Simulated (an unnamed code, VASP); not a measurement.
## Cross-check of BeS between VASP and the unnamed code

One calculation is typed for both programs; each brings its own data sets. How far apart do they land? The structure shown is the end of the unnamed-code relaxation below.

Main program and level: unnamed code; plane waves, with VASP 6.6.1 beside it; RPBE.

## 1. Starting point

Symmetry: F-43m, No. 216, cubic system. Conventional cell: a = 4.833 Å, b = 4.833 Å, c = 4.833 Å, α = 90.00°, β = 90.00°, γ = 90.00°. Nearest to Be lie 4 S at 2.09 Å. Nearest to S lie 4 Be at 2.09 Å. Farther neighbours and most contacts between anions are not listed.

As a file:

```cif
data_structure
_symmetry_space_group_name_H-M 'P 1'
_symmetry_Int_Tables_number 1
_cell_length_a 3.4177
_cell_length_b 3.4177
_cell_length_c 3.4177
_cell_angle_alpha 60.000
_cell_angle_beta 60.000
_cell_angle_gamma 60.000
_cell_volume 28.23
loop_
_atom_site_label
_atom_site_type_symbol
_atom_site_fract_x
_atom_site_fract_y
_atom_site_fract_z
_atom_site_occupancy
Be1 Be 0.00000 0.00000 0.00000 1
S2 S 0.25000 0.25000 0.25000 1
```

## 2. The unnamed code: relaxation, RPBE

The unnamed code runs on its default PAW (the set named soft_2) files.

This run makes the geometry at which the two programs are then compared.

Contents of input.yaml:

```yaml
crystal:
  lattice:
    - [0.0, 2.4585412168, 2.4585412168]
    - [2.4585412168, 0.0, 2.4585412168]
    - [2.4585412168, 2.4585412168, 0.0]
  atoms:
    - { symbol: Be, position: [0.0, 0.0, 0.0] }
    - { symbol: S, position: [0.25, 0.25, 0.25] }
kpoints:
  mp_grid: { grid: [8, 8, 8] }
hamiltonian:
  xc: rpbe
scf:
  occupations: { method: fixed }
output:
  forces: true
  stress: true
  eigenvalues: true
relax:
  adjacent_minimum: "off"
  f_tol: 0.001
  max_steps: 60
  cell: { stress_tol: 0.05, p_target: 5.0 }
```

Command:

```console
> dft run input.yaml --threads 4 --pin off --max-ram 8192MiB --backend cpu --events-out ev --progress --plain --runs-dir out
```

Numbers of over 12 decimals in the logs are rounded to 6 here.

What it wrote:

```text
Engine: dft, aarch64-unknown-linux-gnu
Pseudopotentials: kind: paw
Pseudopotential: Be, paw, valence charge 2, recommended cutoff 420 eV (normal), Be.paw
Pseudopotential: S, paw, valence charge 6, recommended cutoff 420 eV (normal), S.paw
Functional definition: RPBE
  parameter kappa = 0.804
  parameter beta = 0.066725
  exchange = rpbe_x(kappa = kappa, mu = beta*pi^2/3)
  correlation = pbe_c(beta = beta)
Crystal: 2 atoms, lattice volume = 29.721 Å³
Basis set: ecut = 420 eV, 561 PW (Γ), exchange–correlation on 48×48×48 points (8 copies of the dense FFT grid, shifted against one another)
Bands: 8, of which v1, the nominal top of the filled ones, is band 4 counted from 1 (3 counted from 0)
Symmetry: 24 space group operations
Space group: F-43m (ITA 216), of the structure as read, at distance tolerance 3.1e-5 Å
k-points: 29 of 512 (time reversal used)
Non-local potential: Be, projectors of the file, l = 0: 2, l = 1: 2, l = 2: 1
Non-local potential: S, projectors of the file, l = 0: 2, l = 1: 2, l = 2: 2
PAW form: soft (Blöchl's): semilocal exchange-correlation on the pseudo side does not see the compensation charge
PAW frozen core: Be, regenerated for the run's functional, and the local potential with it (the file was generated under x = pbe(κ = 0.804, μ = 0.219515), c = pbe(β = 0.066725))
PAW frozen core: S, regenerated for the run's functional, and the local potential with it (the file was generated under x = pbe(κ = 0.804, μ = 0.219515), c = pbe(β = 0.066725))
PAW one-centre angular grid: Be, 110 points (default); XC on 64 Gauss nodes
PAW one-centre angular grid: S, 110 points (default); XC on 64 Gauss nodes
Initial density: superposition of atomic densities (neutral atoms: chi_scale 0, normalization atom), corrected by the library's trained network
Initial wavefunctions: pseudopotential atomic-orbital guess
Functional: x = rpbe, c = pbe(β = 0.066725)
SCF iter   1: F=—  HF=-1001.310503 eV  |F-HF|=—  |Δ(HF+E_count)|=         —  Δρ=2.22e-3  dr2=1.06e-3  ethr=1.77e-3  ⟨swp⟩=4.6  Hψ=1670  notcnv=0  defer=43
preconditioner: auto → none  [insulator: Δε(μ)=3.317 eV  Ē_g=12.621 eV  n_scr=0 (ndim 8)  ℏωp=19.3 eV  f_vac=0.000  ε∞_Penn≈3.3]
SCF iter   2: F=—  HF=-1001.310123 eV  |F-HF|=—  |Δ(HF+E_count)|=   3.80e-4  Δρ=1.14e-3  dr2=2.02e-4  ethr=1.32e-5  ⟨swp⟩=2.3  Hψ=600  notcnv=0  defer=51
SCF iter   3: F=—  HF=-1001.310285 eV  |F-HF|=—  |Δ(HF+E_count)|=   1.62e-4  Δρ=4.03e-4  dr2=3.49e-5  ethr=2.52e-6  ⟨swp⟩=2.4  Hψ=378  notcnv=0  defer=51
SCF iter   4: F=—  HF=-1001.310359 eV  |F-HF|=—  |Δ(HF+E_count)|=   7.46e-5  Δρ=6.31e-5  dr2=1.65e-6  ethr=4.36e-7  ⟨swp⟩=2.6  Hψ=357  notcnv=0  defer=28
iter 5 did not close the SCF: its close was put off for the readings that it lacked (scf_convergence_deferred on its scf_iter line)
SCF iter   5: F=-1001.310360 eV  HF=-1001.310360 eV  |F-HF|=3.89e-8  |Δ(HF+E_count)|=   4.32e-7  Δρ=9.39e-6  dr2=1.48e-8  ethr=2.06e-8  ⟨swp⟩=2.0  Hψ=337  notcnv=0  defer=36
SCF iter   6: F=-1001.310360 eV  HF=-1001.310360 eV  |F-HF|=9.27e-11  |Δ(HF+E_count)|=   4.84e-8  Δρ=4.64e-7  dr2=6.21e-11  ethr=1.85e-10  ⟨swp⟩=4.3  Hψ=1311  notcnv=0
SCF 1 converged in 6 iterations: F = -1001.310360 eV  dr2 = 6.21e-11
  greatest PAW one-centre occupation: 0.853 electrons in one spin orbital (limit 2), on the S atom at site 1 (counted from 0), in its partial waves of l = 0
relax step   1: F+E_penalty+E_count = -1001.31035972 eV  Δ(F+E_penalty+E_count) = +0.000e0 eV  max|allowed force component| = 2.233e-16 eV/Å  Δτ_max = 0.0000 Å  P = +0.007 GPa  Ω = 29.721 Å³  (6 SCF iters, dr2 threshold 1.00e-7 eV, accepted)
[...]
relax step   2: F+E_penalty+E_count = -1001.30070739 eV  Δ(F+E_penalty+E_count) = +9.652e-3 eV  max|allowed force component| = 6.014e-17 eV/Å  Δτ_max = 0.0000 Å  P = +3.209 GPa  Ω = 28.723 Å³  energy of the carried Pulay correction = +9.039e-5 eV  (5 SCF iters, dr2 threshold 2.00e-7 eV, accepted)
[...]
relax step   3: F+E_penalty+E_count = -1001.28703599 eV  Δ(F+E_penalty+E_count) = +1.367e-2 eV  max|allowed force component| = 6.823e-17 eV/Å  Δτ_max = 0.0000 Å  P = +5.129 GPa  Ω = 28.194 Å³  energy of the carried Pulay correction = +1.396e-4 eV  (5 SCF iters, dr2 threshold 2.00e-7 eV, accepted)
[...]
relax step   4: F+E_penalty+E_count = -1001.28813929 eV  Δ(F+E_penalty+E_count) = -1.103e-3 eV  max|allowed force component| = 5.493e-17 eV/Å  Δτ_max = 0.0000 Å  P = +4.997 GPa  Ω = 28.229 Å³  energy of the carried Pulay correction = +1.363e-4 eV  (3 SCF iters, dr2 threshold 4.18e-8 eV, accepted)
[...]
relax step   5: F+E_penalty+E_count = -1001.28802175 eV  Δ(F+E_penalty+E_count) = +1.175e-4 eV  max|allowed force component| = 5.551e-17 eV/Å  Δτ_max = 0.0000 Å  P = +4.993 GPa  Ω = 28.229 Å³  stress off target by 6.86e-3 GPa  SCF on the basis re-selected at this cell (its energy is not comparable with the rows above)  (4 SCF iters)
basis re-selected at this cell: Δ(F+E_penalty+E_count) = +1.175e-4 eV, ΔP = -0.004 GPa vs the last step (what re-selecting the basis moved, of the pressure what is left beyond the Pulay correction that the steps carried, after the strain that the cell walked since its last selection, with what the two solves' SCF thresholds leave and, on support functions, any second-order correction that the steps lacked; it is no m [...]
SCF converged after 4 iterations
Free energy (F): -1001.288022 eV
Harris-Foulkes:  -1001.288022 eV  (|F-HF|=1.90e-11)
Internal energy: -1001.288022 eV  (E = F + TS)
E sigma→0 (E₀):  -1001.288022 eV
Fermi energy:    5.538712 eV
--- Per-component energies (eV) ---
  E_band       = 2.889834
  E_kinetic    = 128.591834
  E_local      = -113.931872  (includes V_loc(G=0)·N_el)
  E_nonlocal   = 32.239848
  E_hartree    = 35.434525
  E_xc         = -117.665472
  E_vxc        = -108.904885  (∫ρ·V_xc dr)
  E_paw        = -664.060948  (= ΣΔE_a)
  E_vpaw       = -5.974149  (= ΣTr[D̂ρ^β])
  E_aug_tail   = 0.000001  (compensation charges beyond the density's cutoff)
  E_ewald      = -301.852905
  E_core_change = -0.043034  (= ΣΔE_core)
  E_smearing   = -0.000000  (= −TS)
  E_closure    = -0.000000  (closes the sum)
  Σ components = -1001.288022   (vs F -1001.288022, Δ=0.00e0)
--- Forces (eV/Å), atoms counted from 1 ---
  atom   1  Be    -0.00000000    -0.00000000    -0.00000000
  atom   2  S     -0.00000000    -0.00000000    -0.00000000
  max |Σ_I F_I| component: 2.04e-16 eV/Å
--- Stress (GPa, compression-positive) ---
        4.993138       0.000000      -0.000000
        0.000000       4.993138       0.000000
       -0.000000       0.000000       4.993138
  P = ⅓ Tr σ = 4.9931 GPa (49.931 kbar)
--- Band table (eV; the first three rows and the last of 29) ---
  k-point 0: bands = ["-8.2153", "5.5387", "5.5387", "5.5387", "11.2499", "11.2499", "11.2499", "11.6657"]
  k-point 1: bands = ["-8.0359", "4.3381", "5.3378", "5.3378", "11.2538", "11.6089", "11.6089", "12.8784"]
  k-point 2: bands = ["-7.5413", "2.2227", "4.9370", "4.9370", "11.2066", "12.1546", "12.1546", "15.0015"]
  k-point 28: bands = ["-5.9745", "1.2468", "1.6483", "2.1765", "12.0977", "13.6989", "14.1046", "14.4447"]
--- Relaxed structure (4 steps of the walk, 4 accepted, 1 SCFs on fresh bases) ---
  F+E_penalty+E_count = -1001.28802175 eV   max|allowed force component| = 5.551e-17 eV/Å   (the final SCF, on the basis selected at the relaxed cell)
  cell:  # Å, volume = 28.2294 Å³
    - [0, 2.416705, 2.416705]
    - [2.416705, 0, 2.416705]
    - [2.416705, 2.416705, 0]
  atoms:
    - { symbol: Be, position: [0, 0, 0] }
    - { symbol: S, position: [0.250000, 0.250000, 0.250000] }
```

Elapsed: 1.3 s, on 4 threads of Arm Neoverse V2, shared host; peak memory 0.28 GiB.

## 3. VASP: single point, RPBE, pair 1

The same cell, functional and mesh now go to VASP, with its own data sets.

Lines of VASP's logs that name or quote its potential files are left out.

Contents of INCAR:

```
SYSTEM = BeS
PREC = Accurate
ENCUT = 600
EDIFF = 1E-06
NELM = 120
ISMEAR = 0
SIGMA = 0.01
LREAL = .FALSE.
ALGO = Normal
GGA = RP
NBANDS = 10
LORBIT = 11
LWAVE = .FALSE.
LCHARG = .FALSE.
ISIF = 2
LASPH = .TRUE.
GGA_COMPAT = .FALSE.
EFERMI = MIDGAP
```

Contents of POSCAR:

```
BeS
1.0
    0.0000000000      2.4167050753      2.4167050753
    2.4167050753      0.0000000000      2.4167050753
    2.4167050753      2.4167050753      0.0000000000
Be S
1 1
Direct
    0.0000000000      0.0000000000      0.0000000000
    0.2500000000      0.2500000000      0.2500000000
```

Contents of KPOINTS:

```
Automatic mesh
0
Gamma
8 8 8
0 0 0
```

PAW data sets: Be and S (PBE family, release 64).

Command:

```console
> mpirun -np 1 vasp_std
```

What it wrote:

```text
[banner, memory and clock lines left out]
running    1 mpi-ranks, on    1 nodes
 distrk:  each k-point on    1 cores,    1 groups
 distr:  one band on    1 cores,    1 groups

 POSCAR found type information on POSCAR BeS
 POSCAR found :  2 types and       2 ions
|                                                                             |
|               ----> ADVICE to this user running VASP <----                  |
|                                                                             |
|     You enforced a specific xc type in the INCAR file but a different       |
|     [... a line on the potential file left out ...]
|     I HOPE YOU KNOW WHAT YOU ARE DOING!                                     |
|                                                                             |

 LDA part: xc-table for (Slater+PW92), standard interpolation
 POSCAR, INCAR and KPOINTS ok, starting setup
 FFT: planning ... GRIDC
 FFT: planning ... GRID_SOFT
 FFT: planning ... GRID
 WAVECAR not read
 entering main loop
       N       E                     dE             d eps       ncg     rms          rms(c)
DAV:   1     0.241783376792E+02    0.24178E+02   -0.43178E+03   580   0.779E+02
DAV:   2    -0.835049443517E+01   -0.32529E+02   -0.31323E+02   858   0.131E+02
DAV:   3    -0.953726132757E+01   -0.11868E+01   -0.11853E+01   710   0.254E+01
DAV:   4    -0.954406419605E+01   -0.68029E-02   -0.68006E-02   766   0.226E+00
DAV:   5    -0.954411354656E+01   -0.49351E-04   -0.49349E-04   736   0.168E-01    0.664E+00
DAV:   6    -0.942466212543E+01    0.11945E+00   -0.11040E-01   668   0.181E+00    0.452E+00
DAV:   7    -0.939668981139E+01    0.27972E-01   -0.12214E-01   712   0.213E+00    0.984E-01
DAV:   8    -0.939881527752E+01   -0.21255E-02   -0.76491E-03   724   0.486E-01    0.137E-01
DAV:   9    -0.939912855956E+01   -0.31328E-03   -0.85050E-04   728   0.192E-01    0.413E-02
DAV:  10    -0.939920239044E+01   -0.73831E-04   -0.13543E-04   708   0.695E-02    0.138E-02
DAV:  11    -0.939922509813E+01   -0.22708E-04   -0.64394E-05   672   0.483E-02    0.933E-03
DAV:  12    -0.939922573321E+01   -0.63508E-06   -0.11262E-06   714   0.800E-03
   1 F= -.93992257E+01 E0= -.93992257E+01  d E =0.000000E+00
```

(Continued in part 2 of 2.)

[Lines on the potential files, build, host, timing and source positions are cut from VASP's logs without a mark.]

[Logs are printed without paths, hosts, clocks, repeated set-up lines and the standing remarks that a program may print on its own settings, such as how far it seeks lower states.]

[Hosts, paths, dates, database ids (printed as entryN), source tags and the programs' standing remarks are cut or masked in the printed files.]

[VASP runs that did not converge can be left out without a line of their own.]
